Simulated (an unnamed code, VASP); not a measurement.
## CdBrCl in two plane-wave programs

One calculation is typed for both programs; each brings its own data sets. How far apart do they land? Of the first pair: The structure shown is the start of the unnamed-code relaxation below; VASP solves that cell, so the two are compared at the walk's first step.

Method: plane waves, with VASP 6.6.1 beside it; revPBE, in the unnamed code.

## 1. The structure

The cell holds 3 atoms: 1 Cd, 1 Br and 1 Cl. Cell: a = 3.783 Å, b = 3.783 Å, c = 29.761 Å, α = 90.0°, β = 90.0°, γ = 60.0°. As first built, before any earlier steps moved the atoms or strained the cell (in the runner's words): the Br of the upper face replaced by Cl in a single layer of CdBr2. Vacuum lies along c. The height across the vacuum is the one that the program set for its solve, not the one typed.

## 2. The unnamed code: relaxation, revPBE

The unnamed code runs on its default PAW (the set named soft_2) files.

The two programs are compared at the cell with which this relaxation starts, whose forces are those of its first step.

File input.yaml:

```yaml
crystal:
  lattice:
    - [3.7833593773, 0.0, 0.0]
    - [1.8916796886, 3.2764853324, 0.0]
    - [0.0, 0.0, 19.11166667]
  atoms:
    - { symbol: Cd, position: [0.6666666667, 0.6666666667, 0.5] }
    - { symbol: Br, position: [0.3333333333, 0.3333333333, 0.42202686] }
    - { symbol: Cl, position: [0.0, 0.0, 0.57797314] }
  periodic: [true, true, false]
kpoints:
  mp_grid: { grid: [7, 7, 1] }
scf:
  occupations: { method: fermi_dirac, width: 0.05 }
hamiltonian:
  xc: revpbe
output:
  forces: true
  stress: true
  write_density: true
  write_potential: true
  elf: true
  volumetric_format: npy
relax:
  f_tol: 0.02
  max_steps: 50
  cell: {}
```

Run with:

```console
dft run input.yaml --threads 1 --pin off --max-ram 4096MiB --backend cpu --events-out ev --progress --plain --runs-dir out
```

Numbers of over 12 decimals in the logs are rounded to 6 here.

Log:

```text
Warning: crystal.periodic: the lattice vector that does not repeat stood 0.000° off the slab's normal, 19.112 Å along it as the deck builds it. The run solves the slab on a vector along the normal, 29.761 Å long, with every atom where it was (on the deck's vector they left 16.13 Å outside them, and the widest stretch free of ions among them is 1.49 Å). A fractional position that the run reports is one of the run's ce [...]
crystal.periodic: the lattice vector that does not repeat stood 0.000° off the slab's normal, 19.112 Å along it as the deck builds it. The run solves the slab on a vector along the normal, 29.761 Å long, with every atom where it was (on the deck's vector they left 16.13 Å outside them, and the widest stretch free of ions among them is 1.49 Å). A fractional position that the run reports is one of the run's cell, which [...]
Engine: dft, aarch64-unknown-linux-gnu
Pseudopotentials: kind: paw
Pseudopotential: Cd, paw, valence charge 20, recommended cutoff 420 eV (normal), Cd.paw
Pseudopotential: Br, paw, valence charge 7, recommended cutoff 420 eV (normal), Br.paw
Pseudopotential: Cl, paw, valence charge 7, recommended cutoff 420 eV (normal), Cl.paw
Functional definition: revPBE
  parameter kappa = 1.245
  parameter beta = 0.066725
  exchange = pbe_x(kappa = kappa, mu = beta*pi^2/3)
  correlation = pbe_c(beta = beta)
Crystal: 3 atoms, lattice volume = 368.918 Å³
Basis set: ecut = 420 eV, 7239 PW (Γ), exchange–correlation on 54×54×400 points (8 copies of the dense FFT grid, shifted against one another)
Bands: 21, of which v1, the nominal top of the filled ones, is band 17 counted from 1 (16 counted from 0)
Symmetry: 6 space group operations
Space group: P3m1 (ITA 156), of the structure as read, at distance tolerance 7.2e-5 Å
k-points: 8 of 49 (time reversal used)
Non-local potential: Cd, projectors of the file, l = 0: 3, l = 1: 2, l = 2: 2, l = 3: 1
Non-local potential: Br, projectors of the file, l = 0: 2, l = 1: 2, l = 2: 2
Non-local potential: Cl, projectors of the file, l = 0: 2, l = 1: 2, l = 2: 2
PAW form: soft (Blöchl's): semilocal exchange-correlation on the pseudo side does not see the compensation charge
PAW frozen core: Cd, regenerated for the run's functional, and the local potential with it (the file was generated under x = pbe(κ = 0.804, μ = 0.219515), c = pbe(β = 0.066725))
PAW frozen core: Br, regenerated for the run's functional, and the local potential with it (the file was generated under x = pbe(κ = 0.804, μ = 0.219515), c = pbe(β = 0.066725))
PAW frozen core: Cl, regenerated for the run's functional, and the local potential with it (the file was generated under x = pbe(κ = 0.804, μ = 0.219515), c = pbe(β = 0.066725))
PAW one-centre angular grid: Cd, 590 points (default); XC on 64 Gauss nodes
[...]
SCF iter   3: F=—  HF=-12133.227460 eV  |F-HF|=—  |Δ(HF+E_count)|=   2.22e-5  Δρ=3.84e-5  dr2=9.41e-6  ethr=1.77e-7  ⟨swp⟩=2.9  Hψ=278  notcnv=0
SCF iter   4: F=—  HF=-12133.227461 eV  |F-HF|=—  |Δ(HF+E_count)|=   6.55e-7  Δρ=1.27e-5  dr2=1.00e-6  ethr=2.77e-8  ⟨swp⟩=2.5  Hψ=267  notcnv=0
SCF iter   5: F=-12133.227461 eV  HF=-12133.227461 eV  |F-HF|=3.52e-8  |Δ(HF+E_count)|=   3.11e-7  Δρ=2.95e-6  dr2=3.09e-8  ethr=2.28e-10  ⟨swp⟩=11.8  Hψ=1754  notcnv=0
SCF 5 converged in 5 iterations: F = -12133.227461 eV  dr2 = 3.09e-8
relax step   5: F+E_penalty+E_count = -12133.22746118 eV  Δ(F+E_penalty+E_count) = -7.244e-4 eV  max|allowed force component| = 1.175e-2 eV/Å  Δτ_max = 0.0051 Å  P = +0.037 N/m  Ω = 422.073 Å³  energy of the carried Pulay correction = -1.890e-3 eV  fix = [c, alpha, beta]  reactions: c +0.000 N/m  (5 SCF iters, dr2 threshold 7.74e-8 eV, accepted)
Basis set: ecut = 420 eV, 8271 PW (Γ), exchange–correlation on 60×60×400 points (8 copies of the dense FFT grid, shifted against one another)
Initial wavefunctions: pseudopotential atomic-orbital guess (no wavefunctions were taken with the density)
iter 1 solved again at ethr=2.05e-6 eV; its pass at ethr=3.10e-3 eV (dr2=6.98e-4 eV) is discarded
SCF iter   1: F=—  HF=-12133.228726 eV  |F-HF|=—  |Δ(HF+E_count)|=         —  Δρ=8.26e-5  dr2=4.66e-6  ethr=2.05e-6  ⟨swp⟩=4.4  Hψ=1952  notcnv=0
eigensolver tolerance schedule: the retry pair's looser diagonalisation over-reported the residual by 148.80 of it (diagonalisation noise at 0.11 of the residual, at the tolerance the schedule requests for it); recorded, not acted on — ethr = c·dr2/N_el stays at c = 1.0e-1
preconditioner: auto → Resta (q_TF=auto, 1.793 Å⁻¹)  ε∞=1.6  [insulator: Δε(μ)=3.327 eV  Ē_g=11.955 eV  σ=0.050 eV  W_gap=1.00  n_scr=22 (ndim 8)  ℏωp=9.2 eV  f_vac=0.783  D(μ)=0.00/eV (n_scr^D=0)  ε∞_Penn≈1.6  vacuum switching on, ρ_ref=1.0e-2 e/Å³]
SCF iter   2: F=—  HF=-12133.228858 eV  |F-HF|=—  |Δ(HF+E_count)|=   1.32e-4  Δρ=3.81e-5  dr2=1.16e-6  ethr=1.37e-8  ⟨swp⟩=3.0  Hψ=369  notcnv=0
SCF iter   3: F=—  HF=-12133.228893 eV  |F-HF|=—  |Δ(HF+E_count)|=   3.50e-5  Δρ=1.13e-5  dr2=1.61e-7  ethr=3.41e-9  ⟨swp⟩=3.0  Hψ=314  notcnv=0
SCF iter   4: F=—  HF=-12133.228898 eV  |F-HF|=—  |Δ(HF+E_count)|=   4.99e-6  Δρ=1.62e-6  dr2=6.28e-9  ethr=4.75e-10  ⟨swp⟩=2.6  Hψ=342  notcnv=0
SCF iter   5: F=—  HF=-12133.228898 eV  |F-HF|=—  |Δ(HF+E_count)|=   1.95e-7  Δρ=6.28e-7  dr2=8.96e-10  ethr=1.85e-11  ⟨swp⟩=2.9  Hψ=326  notcnv=0
SCF iter   6: F=—  HF=-12133.228898 eV  |F-HF|=—  |Δ(HF+E_count)|=   3.27e-8  Δρ=2.36e-7  dr2=5.20e-10  ethr=2.63e-12  ⟨swp⟩=2.2  Hψ=281  notcnv=0
SCF iter   7: F=-12133.228898 eV  HF=-12133.228898 eV  |F-HF|=9.09e-11  |Δ(HF+E_count)|=   4.30e-9  Δρ=5.69e-8  dr2=8.37e-12  ethr=1.00e-12  ⟨swp⟩=12.8  Hψ=1387  notcnv=0
SCF 6 converged in 7 iterations: F = -12133.228898 eV  dr2 = 8.37e-12
relax step   6: F+E_penalty+E_count = -12133.22889819 eV  Δ(F+E_penalty+E_count) = -1.437e-3 eV  max|allowed force component| = 1.159e-2 eV/Å  Δτ_max = 0.0000 Å  P = +0.038 N/m  Ω = 422.073 Å³  fix = [c, alpha, beta]  reactions: c +0.000 N/m  stress off target by 3.75e-2 N/m on what of the cell is left free  SCF on the basis re-selected at this cell (its energy is not comparable with the rows above)  (7 SCF iters)
basis re-selected at this cell: Δ(F+E_penalty+E_count) = -1.437e-3 eV, ΔP = +0.000 N/m vs the last step (what re-selecting the basis moved, of the pressure what is left beyond the Pulay correction that the steps carried, after the strain that the cell walked since its last selection, with what the two solves' SCF thresholds leave and, on support functions, any second-order correction that the steps lacked; it is no measure of the basis error at this ecutwfc). The dense FFT grid was sized anew with the basis: this SCF ran on 30×30×200 points, the steps before it on 27×27×200, so part of this shift can come from that change (see relax.cell in the input reference). [rest of the remark cut]
WARN: The output density's exchange-correlation potential varies sharply where the density is thin. Do not read a vacuum level from v_tot or v_xc, or from such a field of the output density. On a cell that repeats whose density bears no net charge and no dipole along the vacuum's axis use v_es (v_loc + v_h of the components); under efield.dipole_correction with no amplitude use v_es + v_field, which holds any externa [...]
SCF converged after 7 iterations
Free energy (F): -12133.228898 eV
Harris-Foulkes:  -12133.228898 eV  (|F-HF|=9.09e-11)
Internal energy: -12133.228898 eV  (E = F + TS)
E sigma→0 (E₀):  -12133.228898 eV
Fermi energy:    -5.724040 eV
--- Per-component energies (eV) ---
  E_band       = -957.399111
  E_kinetic    = 797.080305
  E_local      = -49932.312443  (includes V_loc(G=0)·N_el)
  E_nonlocal   = 132.460734
  E_hartree    = 24520.431628
  E_xc         = -547.476715
  E_vxc        = -444.491363  (∫ρ·V_xc dr)
  E_paw        = -7003.398333  (= ΣΔE_a)
  E_vpaw       = -550.999630  (= ΣTr[D̂ρ^β])
  E_aug_tail   = 0.000103  (compensation charges beyond the density's cutoff)
  E_ewald      = 19900.140099
  E_core_change = -0.154277  (= ΣΔE_core)
  E_smearing   = -0.000000  (= −TS)
  E_closure    = -0.000000  (closes the sum)
  Σ components = -12133.228898   (vs F -12133.228898, Δ=0.00e0)
--- Forces (eV/Å), atoms counted from 1 ---
  atom   1  Cd     0.00000000     0.00000000     0.00690004
  atom   2  Br     0.00000000     0.00000000    -0.01159165
  atom   3  Cl    -0.00000000    -0.00000000     0.00469220
  max |Σ_I F_I| component: 5.83e-7 eV/Å
--- 2D stress c σ (N/m, compression-positive) ---
        0.037548       0.000000      -0.000000
        0.000000       0.037548       0.000000
       -0.000000       0.000000       0.000000
  P = ½ c Tr σ = 0.0375 N/m
--- Band table (eV; the first three rows and the last of 8) ---
  k-point 0: bands = [... 13 lower, -8.2587, -8.0999, -7.4288, -7.4288, -4.1013, -1.7038 (-1.7038°), -0.4177, -0.2179]
  k-point 1: bands = [... 13 lower, -8.3779, -8.0375, -7.8505, -7.4758, -3.6656, -1.1403 (-1.1403°), -0.3289, -0.0537]
  k-point 2: bands = [... 13 lower, -8.6539, -8.4714, -7.8709, -7.5557, -3.2292, -0.9012 (-0.9012°), 0.3071, 0.6103]
  k-point 7: bands = [... 13 lower, -9.3929, -8.8923, -7.9582, -7.7238, -2.9412, 0.3735, 0.4846, 1.4425]
  ° read free of the cell's end (the report's vacuum.weakly_bound_levels)
--- Relaxed structure (5 steps of the walk, 5 accepted, 1 SCFs on fresh bases) ---
  F+E_penalty+E_count = -12133.22889819 eV   max|allowed force component| = 1.159e-2 eV/Å   (the final SCF, on the basis selected at the relaxed cell)
  cell:  # Å, volume = 422.0731 Å³
    - [4.046749, 3.087719692432474e-11, 0]
    - [2.023375, 3.504588, 0]
    - [0, 0, 29.760787]
  atoms:
    - { symbol: Cd, position: [0.666667, 0.666667, 0.323230] }
    - { symbol: Br, position: [0.333333, 0.333333, 0.269593] }
    - { symbol: Cl, position: [-3.62499727412299e-19, 3.624997274123034e-19, 0.370442] }
```

The job ended after 42 s (1 thread of Arm Neoverse V1, shared host; peak memory 0.52 GiB).

In the SCF lines HF is the Harris–Foulkes energy and dr2 the Hartree energy of the density residual, in eV; the loop may stop once dr2 is under the threshold and the program's other checks hold. Hψ counts applications of the Hamiltonian.

## 3. VASP: single point, revPBE, start cell, pair 1

The same cell, functional, mesh and smearing now go to VASP, with its own data sets.

Lines of VASP's logs that name or quote its potential files are left out.

File INCAR:

```
SYSTEM = CdBrCl
PREC = Accurate
ENCUT = 400
EDIFF = 1E-06
NELM = 120
ISMEAR = -1
SIGMA = 0.05
LREAL = .FALSE.
ALGO = Normal
GGA = RE
NBANDS = 19
LORBIT = 11
LWAVE = .FALSE.
LCHARG = .FALSE.
ISIF = 2
LDIPOL = .TRUE.
IDIPOL = 3
DIPOL = 0.5 0.5 0.321
LVHAR = .TRUE.
LASPH = .TRUE.
GGA_COMPAT = .FALSE.
EFERMI = MIDGAP
NELMDL = -8
```

File POSCAR:

```
CdBrCl
1.0
    3.7833590000      0.0000000000      0.0000000000
    1.8916800000      3.2764850000      0.0000000000
    0.0000000000      0.0000000000     29.7607870000
Cd Br Cl
1 1 1
Direct
    0.6666664768      0.6666668701      0.3210880478
    0.3333333706      0.3333334351      0.2710155817
    0.0000000000      0.0000000000      0.3711605476
```

File KPOINTS:

```
Automatic mesh
0
Gamma
7 7 1
0 0 0
```

The projector-augmented-wave data sets are Cd, Br and Cl (PBE family, release 64).

Run with:

```console
mpirun -np 1 vasp_std
```

Log:

```text
[banner, memory and clock lines left out]
running    1 mpi-ranks, on    1 nodes
 distrk:  each k-point on    1 cores,    1 groups
 distr:  one band on    1 cores,    1 groups

 POSCAR found type information on POSCAR CdBrCl
 POSCAR found :  3 types and       3 ions
|                                                                             |
|               ----> ADVICE to this user running VASP <----                  |
|                                                                             |
|     You enforced a specific xc type in the INCAR file but a different       |
|     [... a line on the potential file left out ...]
|     I HOPE YOU KNOW WHAT YOU ARE DOING!                                     |
|                                                                             |

 LDA part: xc-table for (Slater+PW92), standard interpolation
 POSCAR, INCAR and KPOINTS ok, starting setup
 FFT: planning ... GRIDC
 FFT: planning ... GRID_SOFT
 FFT: planning ... GRID
 WAVECAR not read
 entering main loop
       N       E                     dE             d eps       ncg     rms          rms(c)
DAV:   1     0.219909530134E+03    0.21991E+03   -0.77489E+03   304   0.799E+02
DAV:   2     0.215066623557E+02   -0.19840E+03   -0.19217E+03   446   0.204E+02
DAV:   3    -0.602114722786E+01   -0.27528E+02   -0.27462E+02   346   0.896E+01
DAV:   4    -0.667094487378E+01   -0.64980E+00   -0.64951E+00   407   0.149E+01
DAV:   5    -0.667575351026E+01   -0.48086E-02   -0.48084E-02   391   0.133E+00
DAV:   6    -0.667587299343E+01   -0.11948E-03   -0.11948E-03   421   0.199E-01
DAV:   7    -0.667587707377E+01   -0.40803E-05   -0.40803E-05   402   0.334E-02
DAV:   8    -0.667587723653E+01   -0.16276E-06   -0.16281E-06   413   0.663E-03    0.935E+00
DAV:   9    -0.616749151206E+01    0.50839E+00   -0.10509E+00   426   0.119E+01    0.739E+00
DAV:  10    -0.616239097213E+01    0.51005E-02   -0.84432E-01   389   0.659E+00    0.132E+00
DAV:  11    -0.613380923252E+01    0.28582E-01   -0.20435E-01   348   0.463E+00    0.854E-01
DAV:  12    -0.613379755654E+01    0.11676E-04   -0.14269E-02   410   0.863E-01    0.262E-01
DAV:  13    -0.613408005201E+01   -0.28250E-03   -0.15955E-03   369   0.398E-01    0.760E-02
DAV:  14    -0.613437753079E+01   -0.29748E-03   -0.58360E-04   383   0.207E-01    0.387E-02
DAV:  15    -0.613464002058E+01   -0.26249E-03   -0.92171E-05   372   0.649E-02    0.173E-02
DAV:  16    -0.613478048710E+01   -0.14047E-03   -0.21420E-05   402   0.227E-02    0.916E-03
DAV:  17    -0.613493676517E+01   -0.15628E-03   -0.23293E-05   377   0.208E-02    0.457E-03
DAV:  18    -0.613510008992E+01   -0.16332E-03   -0.37577E-05   380   0.250E-02    0.346E-03
DAV:  19    -0.613515687707E+01   -0.56787E-04   -0.83940E-06   378   0.103E-02    0.342E-03
DAV:  20    -0.613517690374E+01   -0.20027E-04   -0.15379E-06   335   0.557E-03    0.126E-03
DAV:  21    -0.613518468883E+01   -0.77851E-05   -0.49759E-07   338   0.329E-03    0.601E-04
DAV:  22    -0.613518657748E+01   -0.18886E-05   -0.63125E-08   335   0.125E-03    0.373E-04
DAV:  23    -0.613518931788E+01   -0.27404E-05   -0.19467E-07   321   0.158E-03    0.305E-04
DAV:  24    -0.613518981178E+01   -0.49390E-06   -0.12090E-08   346   0.614E-04
   1 F= -.61351898E+01 E0= -.61351898E+01  d E =-.410806E-18
```

(Part 1 of 2 ends here.)

[Lines on the potential files, build, host, timing and source positions are cut from VASP's logs without a mark.]

[Logs are printed without paths, hosts, clocks, repeated set-up lines and the standing remarks that a program may print on its own settings, such as how far it seeks lower states.]

[Hosts, paths, dates, database ids (printed as entryN), source tags and the programs' standing remarks are cut or masked in the printed files.]

[VASP runs that did not converge can be left out without a line of their own.]
